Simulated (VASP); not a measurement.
# A single sheet of MnSb2S4: what the settings do to the work function, part 2 of 5

Aim: find which settings matter for a slab model of a single sheet of MnSb2S4, and what they cost.

VASP 6.6.1, plane waves and PAW; the level of theory is named at each step.

Still holding for the runs below: The cell holds one magnetic atom, so no antiferromagnetic order fits into it.

So far, highest filled level below the vacuum (eV): step 2 (the base run) 4.69.

### Step 3. Another mesh, mesh points along a 2, k-mesh 2×2×1

Level of this step: PBEsol, spin-polarised from a ferromagnetic start (one magnetic atom a cell); plane waves and PAW (S, Sb, Mn) (VASP).

The mesh decides how well the Fermi level or the band edge is found.

INCAR

```
SYSTEM = MnSb2S4
PREC = Normal
ENCUT = 350
EDIFF = 1E-06
NELM = 120
ISMEAR = 0
SIGMA = 0.05
LREAL = .FALSE.
ALGO = Normal
GGA = PS
NBANDS = 31
ISPIN = 2
MAGMOM = 0 0 0 0 0 0 4
LMAXMIX = 4
LORBIT = 11
LWAVE = .FALSE.
LCHARG = .FALSE.
NCORE = 4
IDIPOL = 3
LDIPOL = .TRUE.
DIPOL = 0.5 0.5 0.5
LVHAR = .TRUE.
LVACPOTAV = .TRUE.
```

POSCAR

```
MnSb2S4
1.0
    6.6217749490      0.0000000000      0.0000000000
    5.5144739990      3.6658532430      0.0000000000
    0.0000000000      0.0000000000     19.7322894801
S Sb Mn
4 2 1
Direct
    0.8304464640      0.8304464640      0.6199123270
    0.1213486480      0.1213486480      0.5283798240
    0.3870434910      0.3870434910      0.4716201760
    0.6779456760      0.6779456760      0.3800876730
    0.4615852900      0.4615852900      0.5893384280
    0.0468068500      0.0468068500      0.4106615720
    0.7541960700      0.7541960700      0.5000000000
```

KPOINTS

```
Automatic mesh
0
Gamma
2 2 1
0 0 0
```

The projector-augmented-wave data sets are S, Sb and Mn (PBE family, release 64).

Launch:

```
$ mpirun -np 4 vasp_std
```

What it wrote:

```text
[banner, memory and clock lines left out]
running    4 mpi-ranks, on    1 nodes
 distrk:  each k-point on    4 cores,    1 groups
 distr:  one band on    4 cores,    1 groups

 POSCAR found type information on POSCAR S SbMn
 POSCAR found :  3 types and       7 ions
 [... a notice as in an earlier step ...]

 LDA part: xc-table for (Slater+PW92), standard interpolation
 POSCAR, INCAR and KPOINTS ok, starting setup
 FFT: planning ... GRIDC
 FFT: planning ... GRID_SOFT
 FFT: planning ... GRID
 WAVECAR not read
 entering main loop
       N       E                     dE             d eps       ncg     rms          rms(c)
DAV:   1     0.277503914778E+03    0.27750E+03   -0.10756E+04   372   0.714E+02
DAV:   2     0.856897143579E+01   -0.26893E+03   -0.25482E+03   488   0.196E+02
DAV:   3    -0.372055286773E+02   -0.45775E+02   -0.44482E+02   488   0.817E+01
DAV:   4    -0.402223229278E+02   -0.30168E+01   -0.29622E+01   571   0.327E+01
DAV:   5    -0.402679578606E+02   -0.45635E-01   -0.45468E-01   520   0.311E+00    0.179E+01
DAV:   6    -0.451020091834E+02   -0.48341E+01   -0.55337E+01   517   0.532E+01    0.430E+01
DAV:   7    -0.372406062999E+02    0.78614E+01   -0.22091E+01   530   0.562E+01    0.135E+01
DAV:   8    -0.378205898230E+02   -0.57998E+00   -0.21995E+00   507   0.713E+00    0.695E+00
DAV:   9    -0.375886437646E+02    0.23195E+00   -0.47306E-01   556   0.624E+00    0.378E+00
DAV:  10    -0.375733504194E+02    0.15293E-01   -0.31249E-01   527   0.582E+00    0.286E+00
DAV:  11    -0.375659590317E+02    0.73914E-02   -0.14479E-01   547   0.303E+00    0.220E+00
DAV:  12    -0.375638688922E+02    0.20901E-02   -0.27701E-02   475   0.113E+00    0.163E+00
DAV:  13    -0.376069368525E+02   -0.43068E-01   -0.41814E-02   555   0.255E+00    0.978E-01
DAV:  14    -0.376520585949E+02   -0.45122E-01   -0.22542E-02   579   0.131E+00    0.635E-01
DAV:  15    -0.377175991130E+02   -0.65541E-01   -0.27532E-02   510   0.163E+00    0.236E-01
DAV:  16    -0.377872552801E+02   -0.69656E-01   -0.30173E-02   562   0.129E+00    0.297E-01
DAV:  17    -0.378180594274E+02   -0.30804E-01   -0.61228E-03   504   0.278E-01    0.362E-01
DAV:  18    -0.378200052658E+02   -0.19458E-02   -0.14119E-03   568   0.493E-01    0.212E-01
DAV:  19    -0.378207058888E+02   -0.70062E-03   -0.52931E-04   586   0.189E-01    0.152E-01
DAV:  20    -0.378210873791E+02   -0.38149E-03   -0.99815E-05   571   0.115E-01    0.115E-01
DAV:  21    -0.378212064269E+02   -0.11905E-03   -0.76924E-05   550   0.110E-01    0.742E-02
DAV:  22    -0.378212309875E+02   -0.24561E-04   -0.19363E-04   533   0.181E-01    0.144E-02
DAV:  23    -0.378212589670E+02   -0.27980E-04   -0.82039E-05   593   0.770E-02    0.125E-02
DAV:  24    -0.378212739745E+02   -0.15007E-04   -0.63182E-06   459   0.201E-02    0.797E-03
DAV:  25    -0.378213042458E+02   -0.30271E-04   -0.63901E-06   516   0.231E-02    0.341E-03
DAV:  26    -0.378213213391E+02   -0.17093E-04   -0.13086E-06   393   0.609E-03    0.195E-03
DAV:  27    -0.378213305070E+02   -0.91679E-05   -0.43098E-07   361   0.262E-03    0.165E-03
DAV:  28    -0.378213402621E+02   -0.97551E-05   -0.43905E-07   366   0.498E-03    0.116E-03
DAV:  29    -0.378213487895E+02   -0.85274E-05   -0.39427E-07   370   0.290E-03    0.701E-04
DAV:  30    -0.378213516134E+02   -0.28239E-05   -0.10187E-07   353   0.178E-03    0.359E-04
DAV:  31    -0.378213533562E+02   -0.17428E-05   -0.51130E-08   315   0.103E-03    0.345E-04
DAV:  32    -0.378213545611E+02   -0.12049E-05   -0.52976E-08   323   0.825E-04    0.443E-04
DAV:  33    -0.378213550398E+02   -0.47872E-06   -0.21977E-08   305   0.631E-04
 [... a notice as in an earlier step ...]

   1 F= -.37821355E+02 E0= -.37821355E+02  d E =-.171865E-10  mag=     5.0000
```

The job ended after 34 s (4 MPI ranks of AMD EPYC 7R43, shared host; peak memory 0.57 GiB).

From OUTCAR (step 3):

```text
 Found      3 irreducible k-points:

   k-points           NKPTS =      3   k-points in BZ     NKDIM =      3   number of bands    NBANDS=     31

   NELECT =      41.0000    total number of electrons

 E-fermi :  -1.0718

 spin component 1
 k-point     1 :       0.0000    0.0000    0.0000
  band No.  band energies     occupation
    ...
     19      -3.2570      1.00000
     20      -2.8045      1.00000
     21      -2.1778      1.00000
     22      -2.0205      1.00000
     23      -1.9557      1.00000
     24      -0.3020      0.00000
     25       0.1270      0.00000
     26       0.2872      0.00000
     27       1.1232      0.00000
     28       1.7606      0.00000
    ...

 k-point     2 :       0.5000   -0.0000    0.0000
  band No.  band energies     occupation
    ...
     19      -3.6108      1.00000
     20      -3.2723      1.00000
     21      -3.1169      1.00000
     22      -2.0085      1.00000
     23      -1.2982      1.00000
     24       0.3721      0.00000
     25       0.8731      0.00000
     26       0.8878      0.00000
     27       1.1355      0.00000
     28       1.6736      0.00000
    ...

 k-point     3 :       0.5000    0.5000    0.0000
  band No.  band energies     occupation
    ...
     19      -3.0457      1.00000
     20      -2.7717      1.00000
     21      -2.2937      1.00000
     22      -1.4191      1.00000
     23      -1.2945      1.00000
     24      -0.2164      0.00000
     25       0.1287      0.00000
     26       0.3985      0.00000
     27       1.1081      0.00000
     28       1.1974      0.00000
    ...

 spin component 2
 k-point     1 :       0.0000    0.0000    0.0000
  band No.  band energies     occupation
    ...
     14      -3.5276      1.00000
     15      -3.2027      1.00000
     16      -3.1059      1.00000
     17      -2.8305      1.00000
     18      -2.0861      1.00000
     19      -0.2070      0.00000
     20      -0.1716      0.00000
     21       0.0525      0.00000
     22       0.1277      0.00000
     23       0.2131      0.00000
    ...

  Total       -4.0857869      0.3503130     -3.7060071     -1.4744916     -0.1377367     -0.4559938
  in kB      -13.6665636      1.1717632    -12.3962366     -4.9320324     -0.4607159     -1.5252554
  external PRESSURE =      -8.2970123 kB  Pullay stress =       0.0000000 kB

 POSITION                                       TOTAL-FORCE (eV/Angst)
 -----------------------------------------------------------------------------------
     10.07851      3.04429     12.23229         0.416396      0.125776     -0.523961
      1.47272      0.44485     10.42614        -0.229692     -0.069380     -0.327711
      4.69726      1.41884      9.30615         0.229692      0.069380      0.327711
      8.22772      2.48525      7.50000        -0.416396     -0.125776      0.523961
      5.60191      1.69210     11.62900        -0.616677     -0.186272     -0.228199
      0.56806      0.17159      8.10329         0.616677      0.186272      0.228199
      9.15311      2.76477      9.86614         0.000000      0.000000     -0.000000
 -----------------------------------------------------------------------------------
    total drift:                                0.000032      0.000010      0.000020

  FREE ENERGIE OF THE ION-ELECTRON SYSTEM (eV)
  ---------------------------------------------------
  free  energy   TOTEN  =       -37.8213550398 eV

  energy  without entropy=      -37.8213550398  energy(sigma->0) =      -37.82135504

 vacuum level on the upper side and lower side of the slab         3.416         3.416

 total charge
# of ion       s       p       d       tot
------------------------------------------
    1        1.353   2.307   0.000   3.660
    2        1.347   2.325   0.000   3.672
    3        1.347   2.325   0.000   3.672
    4        1.353   2.307   0.000   3.660
    5        1.280   0.935   0.064   2.279
    6        1.280   0.935   0.064   2.279
    7        0.232   0.225   4.893   5.350
--------------------------------------------------
tot          8.192  11.361   5.021  24.574

 magnetization (x)
# of ion       s       p       d       tot
------------------------------------------
    1        0.004   0.026   0.000   0.030
    2        0.011   0.034   0.000   0.045
    3        0.011   0.034   0.000   0.045
    4        0.004   0.026   0.000   0.030
    5        0.003   0.028   0.003   0.034
    6        0.003   0.028   0.003   0.034
    7        0.039   0.025   4.180   4.244
--------------------------------------------------
tot          0.072   0.202   4.186   4.461

[... 8 parts as in an earlier step ...]

[... 4 further parts left out ...]
```

A gap read on the k-mesh alone can miss the band edges.

Numbers from this step:

| Quantity | Value |
| --- | --- |
| electronic cycles | 33 |
| free energy (TOTEN) | -37.82 eV |
| Fermi energy | -1.072 eV |
| vacuum levels | 3.416, 3.416 eV |
| ionisation potentials of the upper and lower face | 4.710, 4.710 eV |
| electron affinities of the upper and lower face | 3.932, 3.932 eV |
| highest filled level below the vacuum | 4.710 eV |
| gap on the k-mesh | 0.7788 eV |
| least direct gap on the k-mesh | 0.7788 eV |

Force by atom:

```csv
atom,x (eV/Å),y (eV/Å),z (eV/Å),size
S1,0.416,0.126,-0.524,0.681
S2,-0.230,-0.069,-0.328,0.406
S3,0.230,0.069,0.328,0.406
S4,-0.416,-0.126,0.524,0.681
Sb5,-0.617,-0.186,-0.228,0.683
Sb6,0.617,0.186,0.228,0.683
Mn7,0.000,0.000,0.000,0.000
```

Against the base run its depth below the vacuum changes by +0.02 eV and the energy by +68.3 meV an atom.

### Step 4. Another mesh, mesh points along a 4, k-mesh 4×4×1

INCAR: that of step 3 with these lines changed.

```diff
@@ -17,3 +17,4 @@
 LCHARG = .FALSE.
-NCORE = 4
+KPAR = 2
+NCORE = 2
 IDIPOL = 3
```

POSCAR is that of step 3.

KPOINTS

```
Automatic mesh
0
Gamma
4 4 1
0 0 0
```

Launch:

```
$ mpirun -np 4 vasp_std
```

What it wrote:

```text
[banner, memory and clock lines left out]
running    4 mpi-ranks, on    1 nodes
[...]
[... a notice as in an earlier step ...]

 LDA part: xc-table for (Slater+PW92), standard interpolation
 POSCAR, INCAR and KPOINTS ok, starting setup
[...]
entering main loop
       N       E                     dE             d eps       ncg     rms          rms(c)
DAV:   1     0.273668863988E+03    0.27367E+03   -0.10539E+04   868   0.708E+02
DAV:   2     0.607946277996E+01   -0.26759E+03   -0.25340E+03  1176   0.200E+02
DAV:   3    -0.379052543798E+02   -0.43985E+02   -0.42899E+02  1122   0.808E+01
DAV:   4    -0.405209569897E+02   -0.26157E+01   -0.25848E+01  1309   0.303E+01
[...]
DAV:  29    -0.382926190511E+02   -0.49134E-05   -0.21233E-07   840   0.186E-03    0.285E-04
DAV:  30    -0.382926218570E+02   -0.28059E-05   -0.11350E-07   837   0.125E-03    0.249E-04
DAV:  31    -0.382926225685E+02   -0.71150E-06   -0.24209E-08   722   0.749E-04
 [... a notice as in an earlier step ...]

   1 F= -.38292623E+02 E0= -.38292623E+02  d E =-.102668E-11  mag=     5.0000
```

Elapsed: 85 s, on 4 MPI ranks; peak memory 0.93 GiB; 5.6 min of CPU time.

Parts of OUTCAR (step 4):

```text
  Total       -3.5933982     -3.1243013     -3.2289159     -0.1559206     -0.2237991     -0.7409137
  in kB      -12.0195709    -10.4504870    -10.8004127     -0.5215394     -0.7485863     -2.4782850
  external PRESSURE =     -11.0901569 kB  Pullay stress =       0.0000000 kB

 POSITION                                       TOTAL-FORCE (eV/Angst)
 -----------------------------------------------------------------------------------
     10.07851      3.04429     12.23229         0.221850      0.067012     -0.414071
      1.47272      0.44485     10.42614        -0.152584     -0.046089     -0.345266
      4.69726      1.41884      9.30615         0.152584      0.046089      0.345266
      8.22772      2.48525      7.50000        -0.221850     -0.067012      0.414071
      5.60191      1.69210     11.62900        -0.460894     -0.139217     -0.234309
      0.56806      0.17159      8.10329         0.460894      0.139217      0.234309
      9.15311      2.76477      9.86614         0.000000      0.000000      0.000000
 -----------------------------------------------------------------------------------
    total drift:                                0.000032      0.000010      0.000021

  FREE ENERGIE OF THE ION-ELECTRON SYSTEM (eV)
  ---------------------------------------------------
  free  energy   TOTEN  =       -38.2926225685 eV

  energy  without entropy=      -38.2926225685  energy(sigma->0) =      -38.29262257

 magnetization (x)
# of ion       s       p       d       tot
------------------------------------------
    1        0.004   0.027   0.000   0.031
    2        0.011   0.029   0.000   0.040
    3        0.011   0.029   0.000   0.040
    4        0.004   0.027   0.000   0.031
    5        0.002   0.033   0.003   0.038
    6        0.002   0.033   0.003   0.038
    7        0.035   0.028   4.170   4.232
--------------------------------------------------
tot          0.068   0.207   4.175   4.450

[... 1 part as in an earlier step ...]

[... 2 further parts left out ...]
[key lines of the parts left out:]
E-fermi :  -1.0687
```

Against the base run its depth below the vacuum changes by +0.01 eV and the energy by +1.0 meV an atom.

### Step 5. Another mesh, mesh points along a 10, k-mesh 10×10×1

INCAR: that of step 4 with these lines changed.

```diff
@@ -17,4 +17,3 @@
 LCHARG = .FALSE.
-KPAR = 2
-NCORE = 2
+KPAR = 4
 IDIPOL = 3
```

POSCAR is that of step 4.

KPOINTS

```
Automatic mesh
0
Gamma
10 10 1
0 0 0
```

Launch:

```
$ mpirun -np 4 vasp_std
```

What it wrote:

```text
[banner, memory and clock lines left out]
running    4 mpi-ranks, on    1 nodes
[...]
[... a notice as in an earlier step ...]

 LDA part: xc-table for (Slater+PW92), standard interpolation
 POSCAR, INCAR and KPOINTS ok, starting setup
[...]
entering main loop
       N       E                     dE             d eps       ncg     rms          rms(c)
DAV:   1     0.275291424304E+03    0.27529E+03   -0.10585E+04  3844   0.709E+02
DAV:   2     0.806789299216E+01   -0.26722E+03   -0.25330E+03  4945   0.198E+02
DAV:   3    -0.376233742403E+02   -0.45691E+02   -0.44243E+02  4979   0.820E+01
DAV:   4    -0.404869718421E+02   -0.28636E+01   -0.28283E+01  5648   0.319E+01
[...]
DAV:  29    -0.383008728100E+02   -0.22534E-05   -0.11382E-07  3489   0.204E-03    0.690E-04
DAV:  30    -0.383008744850E+02   -0.16749E-05   -0.71358E-08  3344   0.252E-03    0.312E-04
DAV:  31    -0.383008753850E+02   -0.90001E-06   -0.41904E-08  3288   0.112E-03
 [... a notice as in an earlier step ...]

   1 F= -.38300875E+02 E0= -.38300875E+02  d E =-.302715E-13  mag=     5.0000
```

Wall time 4.3 min (4 MPI ranks); peak memory 2.4 GiB.

From OUTCAR (step 5):

```text
  Total       -3.4849626     -3.3625388     -3.0847725     -0.0406918     -0.2211230     -0.7320541
  in kB      -11.6568642    -11.2473684    -10.3182667     -0.1361101     -0.7396350     -2.4486505
  external PRESSURE =     -11.0741664 kB  Pullay stress =       0.0000000 kB

 POSITION                                       TOTAL-FORCE (eV/Angst)
 -----------------------------------------------------------------------------------
     10.07851      3.04429     12.23229         0.212767      0.064268     -0.395052
      1.47272      0.44485     10.42614        -0.133350     -0.040280     -0.347457
      4.69726      1.41884      9.30615         0.133350      0.040280      0.347457
      8.22772      2.48525      7.50000        -0.212767     -0.064268      0.395052
      5.60191      1.69210     11.62900        -0.452312     -0.136625     -0.218231
      0.56806      0.17159      8.10329         0.452312      0.136625      0.218231
      9.15311      2.76477      9.86614         0.000000     -0.000000      0.000000
 -----------------------------------------------------------------------------------
    total drift:                                0.000032      0.000010      0.000021

  FREE ENERGIE OF THE ION-ELECTRON SYSTEM (eV)
  ---------------------------------------------------
  free  energy   TOTEN  =       -38.3008753850 eV

  energy  without entropy=      -38.3008753850  energy(sigma->0) =      -38.30087538

 magnetization (x)
# of ion       s       p       d       tot
------------------------------------------
    1        0.004   0.028   0.000   0.032
    2        0.011   0.028   0.000   0.039
    3        0.011   0.028   0.000   0.039
    4        0.004   0.028   0.000   0.032
    5        0.002   0.034   0.003   0.038
    6        0.002   0.034   0.003   0.038
    7        0.034   0.028   4.169   4.231
--------------------------------------------------
tot          0.068   0.207   4.174   4.448

[... 1 part as in an earlier step ...]

[... 2 further parts left out ...]
[key lines of the parts left out:]
E-fermi :  -1.0468
```

Against the base run its depth below the vacuum changes by +0.01 eV and the energy by -0.2 meV an atom.

### Step 6. The series together

Times are for 4 MPI ranks of AMD EPYC 7R43, shared host. Results by setting:

```csv
no.,mesh points along a,highest filled level below the vacuum (eV),energy at zero smearing (eV),time,memory (GiB)
1,2,4.710,-37.82,34 s,0.57
2,4,4.709,-38.29,85 s,0.93
3,10,4.704,-38.30,4.3 min,2.4
```

(Part 2 of 5 ends here.)

[Lines on the potential files, build, host, timing and source positions are cut from VASP's logs without a mark.]

[Logs are printed without paths, hosts, clocks, repeated set-up lines and the standing remarks that a program may print on its own settings, such as how far it seeks lower states.]

[Hosts, paths, dates, database ids (printed as entryN), source tags and the programs' standing remarks are cut or masked in the printed files.]

[Runs that stopped without an error message from VASP are left out.]

[In band tables of VASP the shares of atoms and orbitals are scaled to a sum of 1 inside the atoms' spheres.]
